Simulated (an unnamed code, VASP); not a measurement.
# MnBr2: VASP beside the unnamed code, part 2 of 3

Wanted: the spread between two codes on one cell, functional and k mesh.

VASP 6.6.1 and the unnamed code.

So far: The starting structure; the unnamed code: single point, r2SCAN.

## 3. VASP: single point, r2SCAN

Level of this step: r2SCAN, spin-polarised from a ferromagnetic start; plane waves and PAW (Br, Mn) (VASP).

The same cell, functional, mesh and smearing now go to VASP, with its own data sets and cutoff.

Lines of VASP's logs that name or quote its potential files are left out.

The input asks for a relaxation, which ended at its first step since no free force or stress exceeded the threshold; so it serves as a single point.

The input, INCAR:

```
SYSTEM = MnBr2
PREC = Normal
ENCUT = 300
EDIFF = 1E-05
NELM = 120
ISMEAR = 0
SIGMA = 0.05
LREAL = .FALSE.
ALGO = Normal
METAGGA = R2SCAN
LASPH = .TRUE.
NBANDS = 30
ISPIN = 2
MAGMOM = 0 0 0 0 4 4
LMAXMIX = 4
LORBIT = 11
LWAVE = .FALSE.
LCHARG = .FALSE.
KPAR = 2
IBRION = 2
NSW = 40
ISIF = 2
EDIFFG = -0.03
POTIM = 0.4
MAXMIX = 40
IDIPOL = 3
LDIPOL = .TRUE.
DIPOL = 0.5 0.5 0.5
```

The input, POSCAR:

```
MnBr2
1.0
    3.8745004650      0.0000000000      0.0000000000
   -1.9372502330      3.3554158300      0.0000000000
    0.0000000000      0.0000000000     24.6119806511
Br Mn
4 2
Direct
    0.0000000000      0.0000000000      0.6952703600
    0.6666666670      0.3333333330      0.5730218690
    0.3333333330      0.6666666670      0.4269781310
    0.0000000000      0.0000000000      0.3047296400
    0.3333333330      0.6666666670      0.6341461140
    0.6666666670      0.3333333330      0.3658538860
```

The input, KPOINTS:

```
Automatic mesh
0
Gamma
9 9 1
0 0 0
```

The projector-augmented-wave data sets are Br and Mn (PBE family, release 64).

On the command line:

```bash
mpirun -np 2 vasp_std
```

Numbers of over 12 decimals in the logs are rounded to 6 here.

The log of the run:

```text
[banner, memory and clock lines left out]
running    2 mpi-ranks, on    1 nodes
 distrk:  each k-point on    1 cores,    2 groups
 distr:  one band on    1 cores,    1 groups

 POSCAR found type information on POSCAR BrMn
 POSCAR found :  2 types and       6 ions
|                                                                             |
|               ----> ADVICE to this user running VASP <----                  |
|                                                                             |
|     You enforced a specific xc type in the INCAR file but a different       |
|     [... a line on the potential file left out ...]
|     I HOPE YOU KNOW WHAT YOU ARE DOING!                                     |
|                                                                             |

 LDA part: xc-table for (None), standard interpolation
 POSCAR, INCAR and KPOINTS ok, starting setup
 FFT: planning ... GRIDC
 FFT: planning ... GRID_SOFT
 FFT: planning ... GRID
 WAVECAR not read
 entering main loop
       N       E                     dE             d eps       ncg     rms          rms(c)
DAV:   1     0.250977343959E+03    0.25098E+03   -0.11355E+04  1440   0.738E+02
DAV:   2    -0.438228050028E+02   -0.29480E+03   -0.27870E+03  1728   0.252E+02
DAV:   3    -0.943739626728E+02   -0.50551E+02   -0.47762E+02  2018   0.993E+01
DAV:   4    -0.972649390655E+02   -0.28910E+01   -0.28784E+01  2000   0.326E+01
DAV:   5    -0.973321165050E+02   -0.67177E-01   -0.67125E-01  1906   0.460E+00    0.171E+01
DAV:   6    -0.899472841596E+02    0.73848E+01   -0.42131E+01  2146   0.658E+01    0.251E+01
DAV:   7    -0.900319109126E+02   -0.84627E-01   -0.13317E+00  2118   0.108E+01    0.181E+01
DAV:   8    -0.898434234714E+02    0.18849E+00   -0.29195E-01  2034   0.975E+00    0.117E+01
DAV:   9    -0.896247083610E+02    0.21872E+00   -0.51594E-01  1982   0.903E+00    0.197E+00
DAV:  10    -0.896301449152E+02   -0.54366E-02   -0.26451E-02  1956   0.130E+00    0.127E+00
DAV:  11    -0.897025570216E+02   -0.72412E-01   -0.16717E-02  1672   0.666E-01    0.949E-01
DAV:  12    -0.898758132888E+02   -0.17326E+00   -0.10153E-01  1654   0.135E+00    0.627E-01
DAV:  13    -0.899226589952E+02   -0.46846E-01   -0.12781E-02  1812   0.508E-01    0.523E-01
DAV:  14    -0.899938993555E+02   -0.71240E-01   -0.49865E-02  1796   0.108E+00    0.327E-01
DAV:  15    -0.900180197794E+02   -0.24120E-01   -0.24835E-02  1826   0.690E-01    0.161E-01
DAV:  16    -0.900214016312E+02   -0.33819E-02   -0.44699E-03  1968   0.375E-01    0.884E-02
DAV:  17    -0.900215530522E+02   -0.15142E-03   -0.39559E-04  1824   0.157E-01    0.271E-02
DAV:  18    -0.900215156732E+02    0.37379E-04   -0.12001E-04  1596   0.784E-02    0.146E-02
DAV:  19    -0.900214304334E+02    0.85240E-04   -0.26191E-05  1512   0.432E-02    0.645E-03
DAV:  20    -0.900214291065E+02    0.13270E-05   -0.78432E-06  1164   0.250E-02
   1 F= -.90021429E+02 E0= -.90021429E+02  d E =-.900214E+02  mag=     9.9974
 curvature:   0.00 expect dE= 0.000E+00 dE for cont linesearch  0.000E+00
 trial: gam= 0.00000 g(F)=  0.394E-05 g(S)=  0.000E+00 ort = 0.000E+00 (trialstep = 0.100E+01)
 search vector abs. value=  0.394E-05
 reached required accuracy - stopping structural energy minimisation
```

Parts of OUTCAR (step 3):

```text
ion  position               nearest neighbor table
   1  0.000  0.000  0.695-   5 2.70   5 2.70   5 2.70
   2  0.667  0.333  0.573-   5 2.70   5 2.70   5 2.70
   3  0.333  0.667  0.427-   6 2.70   6 2.70   6 2.70
   4  0.000  0.000  0.305-   6 2.70   6 2.70   6 2.70
   5  0.333  0.667  0.634-   2 2.70   2 2.70   2 2.70   1 2.70   1 2.70   1 2.70
   6  0.667  0.333  0.366-   3 2.70   3 2.70   3 2.70   4 2.70   4 2.70   4 2.70

  LATTYP: Found a hexagonal cell.
 ALAT       =     3.8745004650
 C/A-ratio  =     6.3522977668

 Subroutine GETGRP returns: Found 12 space group operations
 (whereof 12 operations were pure point group operations)

The static configuration has the point symmetry D_3d.

 Found     12 irreducible k-points:

   k-points           NKPTS =     12   k-points in BZ     NKDIM =     12   number of bands    NBANDS=     30

   dimension x,y,z NGX =    16 NGY =   16 NGZ =  108
   dimension x,y,z NGXF=    32 NGYF=   32 NGZF=  216

   ENCUT  =  300.0 eV  22.05 Ry    4.70 a.u.   5.47  5.47 34.76*2*pi/ulx,y,z

   NELECT =      42.0000    total number of electrons

 k-points in reciprocal lattice and weights: Automatic mesh
   0.00000000  0.00000000  0.00000000       0.012
   0.11111111  0.00000000  0.00000000       0.074
   0.22222222  0.00000000  0.00000000       0.074
   0.33333333  0.00000000  0.00000000       0.074
   0.44444444  0.00000000  0.00000000       0.074
   0.11111111  0.11111111  0.00000000       0.074
   0.22222222  0.11111111  0.00000000       0.148
   0.33333333  0.11111111  0.00000000       0.148
   0.44444444  0.11111111  0.00000000       0.074
   0.22222222  0.22222222  0.00000000       0.074
   0.33333333  0.22222222  0.00000000       0.148
   0.33333333  0.33333333  0.00000000       0.025

 dipolmoment           0.000000      0.000000      0.000000 electrons x Angstroem

 average (electrostatic) potential at core
       1 -72.2914       2 -72.2898       3 -72.2898       4 -72.2914       5 -56.7828
       6 -56.7828

 E-fermi :  -2.5208

 spin component 1
 k-point     1 :       0.0000    0.0000    0.0000
  band No.  band energies     occupation
    ...
     22      -4.0874      1.00000
     23      -2.8043      1.00000
     24      -2.8038      1.00000
     25      -2.7833      1.00000
     26      -2.7829      1.00000
     27       1.0835      0.00000
     28       1.6058      0.00000
     29       2.6714      0.00000
     30       2.6729      0.00000

 k-point     2 :       0.1111    0.0000    0.0000
  band No.  band energies     occupation
    ...
     22      -4.1171      1.00000
     23      -3.1137      1.00000
     24      -3.0852      1.00000
     25      -2.8585      1.00000
     26      -2.8316      1.00000
     27       1.5435      0.00000
     28       1.9804      0.00000
     29       3.1725      0.00000
     30       3.1950      0.00000

 k-point     3 :       0.2222    0.0000    0.0000
  band No.  band energies     occupation
    ...
     22      -4.2753      1.00000
     23      -3.5346      1.00000
     24      -3.3277      1.00000
     25      -2.9382      1.00000
     26      -2.9006      1.00000
     27       2.3430      0.00000
     28       2.4853      0.00000
     29       3.4327      0.00000
     30       3.7375      0.00000

 k-point     4 :       0.3333    0.0000    0.0000
  band No.  band energies     occupation
    ...
     22      -4.5406      1.00000
     23      -3.3955      1.00000
     24      -3.1702      1.00000
     25      -2.9613      1.00000
     26      -2.9146      1.00000
     27       2.1653      0.00000
     28       2.3398      0.00000
     29       3.3195      0.00000
     30       3.7350      0.00000

 k-point     5 :       0.4444    0.0000    0.0000
  band No.  band energies     occupation
    ...
     22      -4.8376      1.00000
     23      -3.1976      1.00000
     24      -3.0245      1.00000
     25      -2.9560      1.00000
     26      -2.9043      1.00000
     27       1.7662      0.00000
     28       2.0472      0.00000
     29       3.2486      0.00000
     30       3.6105      0.00000

 k-point     6 :       0.1111    0.1111    0.0000
  band No.  band energies     occupation
    ...
     22      -4.1594      1.00000
     23      -3.3421      1.00000
     24      -3.2376      1.00000
     25      -3.0411      1.00000
     26      -2.9865      1.00000
     27       2.1922      0.00000
     28       2.4533      0.00000
     29       3.9005      0.00000
     30       3.9079      0.00000

  Total       -0.1690336     -0.1690336     -0.0791837      0.0000000      0.0000000      0.0000000
  in kB       -0.8463986     -0.8463986     -0.3964949      0.0000000      0.0000000      0.0000000
  external PRESSURE =      -0.6964307 kB  Pullay stress =       0.0000000 kB

  energy-cutoff  :      300.00
  volume of cell :      319.97
      direct lattice vectors                 reciprocal lattice vectors
     3.874500465  0.000000000  0.000000000     0.258097788  0.149012827  0.000000000
    -1.937250233  3.355415830  0.000000000     0.000000000  0.298025655  0.000000000
     0.000000000  0.000000000 24.611980651     0.000000000  0.000000000  0.040630619

 POSITION                                       TOTAL-FORCE (eV/Angst)
 -----------------------------------------------------------------------------------
      0.00000      0.00000     17.11198        -0.000000      0.000000     -0.001347
      1.93725      1.11847     14.10320        -0.000000     -0.000000     -0.006224
     -0.00000      2.23694     10.50878        -0.000000      0.000000      0.006224
      0.00000      0.00000      7.50000        -0.000000     -0.000000      0.001347
     -0.00000      2.23694     15.60759        -0.000000      0.000000     -0.003238
      1.93725      1.11847      9.00439         0.000000     -0.000000      0.003238
 -----------------------------------------------------------------------------------
    total drift:                                0.000000      0.000000      0.000000

  FREE ENERGIE OF THE ION-ELECTRON SYSTEM (eV)
  ---------------------------------------------------
  free  energy   TOTEN  =       -90.0214291065 eV

  energy  without entropy=      -90.0214291065  energy(sigma->0) =      -90.02142911

 reached required accuracy - stopping structural energy minimisation

 vacuum level on the upper side and lower side of the slab         3.628         3.628

 total charge
# of ion       s       p       d       tot
------------------------------------------
    1        1.604   3.297   0.017   4.917
    2        1.605   3.295   0.017   4.917
    3        1.605   3.295   0.017   4.917
    4        1.604   3.297   0.017   4.917
    5        0.193   0.189   4.872   5.255
    6        0.193   0.189   4.872   5.255
--------------------------------------------------
tot          6.806  13.561   9.811  30.178

 magnetization (x)
# of ion       s       p       d       tot
------------------------------------------
    1        0.008   0.069   0.005   0.083
    2        0.008   0.069   0.005   0.083
    3        0.008   0.069   0.005   0.083
    4        0.008   0.069   0.005   0.083
    5        0.040   0.025   4.449   4.514
    6        0.040   0.025   4.449   4.514
--------------------------------------------------
tot          0.113   0.325   8.919   9.358

[... 6 further parts left out ...]
```

CONTCAR:

```
MnBr2
   1.00000000000000
     3.8745004650000001    0.0000000000000000    0.0000000000000000
    -1.9372502330000001    3.3554158300000001    0.0000000000000000
     0.0000000000000000    0.0000000000000000   24.6119806511000014
  Br              Mn
     4     2
Direct
     0.0000000000000000    0.0000000000000000    0.6952703600000021
     0.6666666670000012    0.3333333329999988    0.5730218690000015
     0.3333333329999988    0.6666666670000012    0.4269781309999985
     0.0000000000000000    0.0000000000000000    0.3047296399999979
     0.3333333329999988    0.6666666670000012    0.6341461140000035
     0.6666666670000012    0.3333333329999988    0.3658538859999965
```

The magnetic state follows from one typed start and may not be the lowest. The data set Mn keeps the semicore shell frozen, which is cheaper and a little less accurate. The run keeps the 12 symmetry operations of its start, so it cannot find a distortion of lower symmetry.

## 4. Differences

Known differences besides the PAW data sets themselves: VASP keeps PBE cores, the unnamed code makes them for the functional; the data sets hold 58 valence electrons in the unnamed code (default PAW (the set named soft_2) files) and 42 in VASP; the cutoff is 500 eV in the unnamed code and 300 eV in VASP (PREC = Normal); site moments are counted in spheres of each program's own size. Total energies have different zeros and are not compared.

Compared:

| quantity | unnamed code | VASP | difference |
| --- | --- | --- | --- |
| gap on the k mesh (eV) | 2.654 | 2.639 | +0.014 |
| total moment (μB) | 10.00 | 10.00 | 0.00 |
| moment on Mn5 (μB) | 4.52 | 4.51 | +0.01 |
| moment on Mn6 (μB) | 4.52 | 4.51 | +0.01 |
| moment on Br1 (μB) | 0.09 | 0.08 | 0.00 |
| moment on Br2 (μB) | 0.09 | 0.08 | 0.00 |
| moment on Br3 (μB) | 0.09 | 0.08 | 0.00 |
| moment on Br4 (μB) | 0.09 | 0.08 | 0.00 |

At this near-relaxed geometry the largest component of a force difference is 11 meV/Å.

[end of part 2 of 3]

[Lines on the potential files, build, host, timing and source positions are cut from VASP's logs without a mark.]

[Logs are printed without paths, hosts, clocks, repeated set-up lines and the standing remarks that a program may print on its own settings, such as how far it seeks lower states.]

[Hosts, paths, dates, database ids (printed as entryN), source tags and the programs' standing remarks are cut or masked in the printed files.]
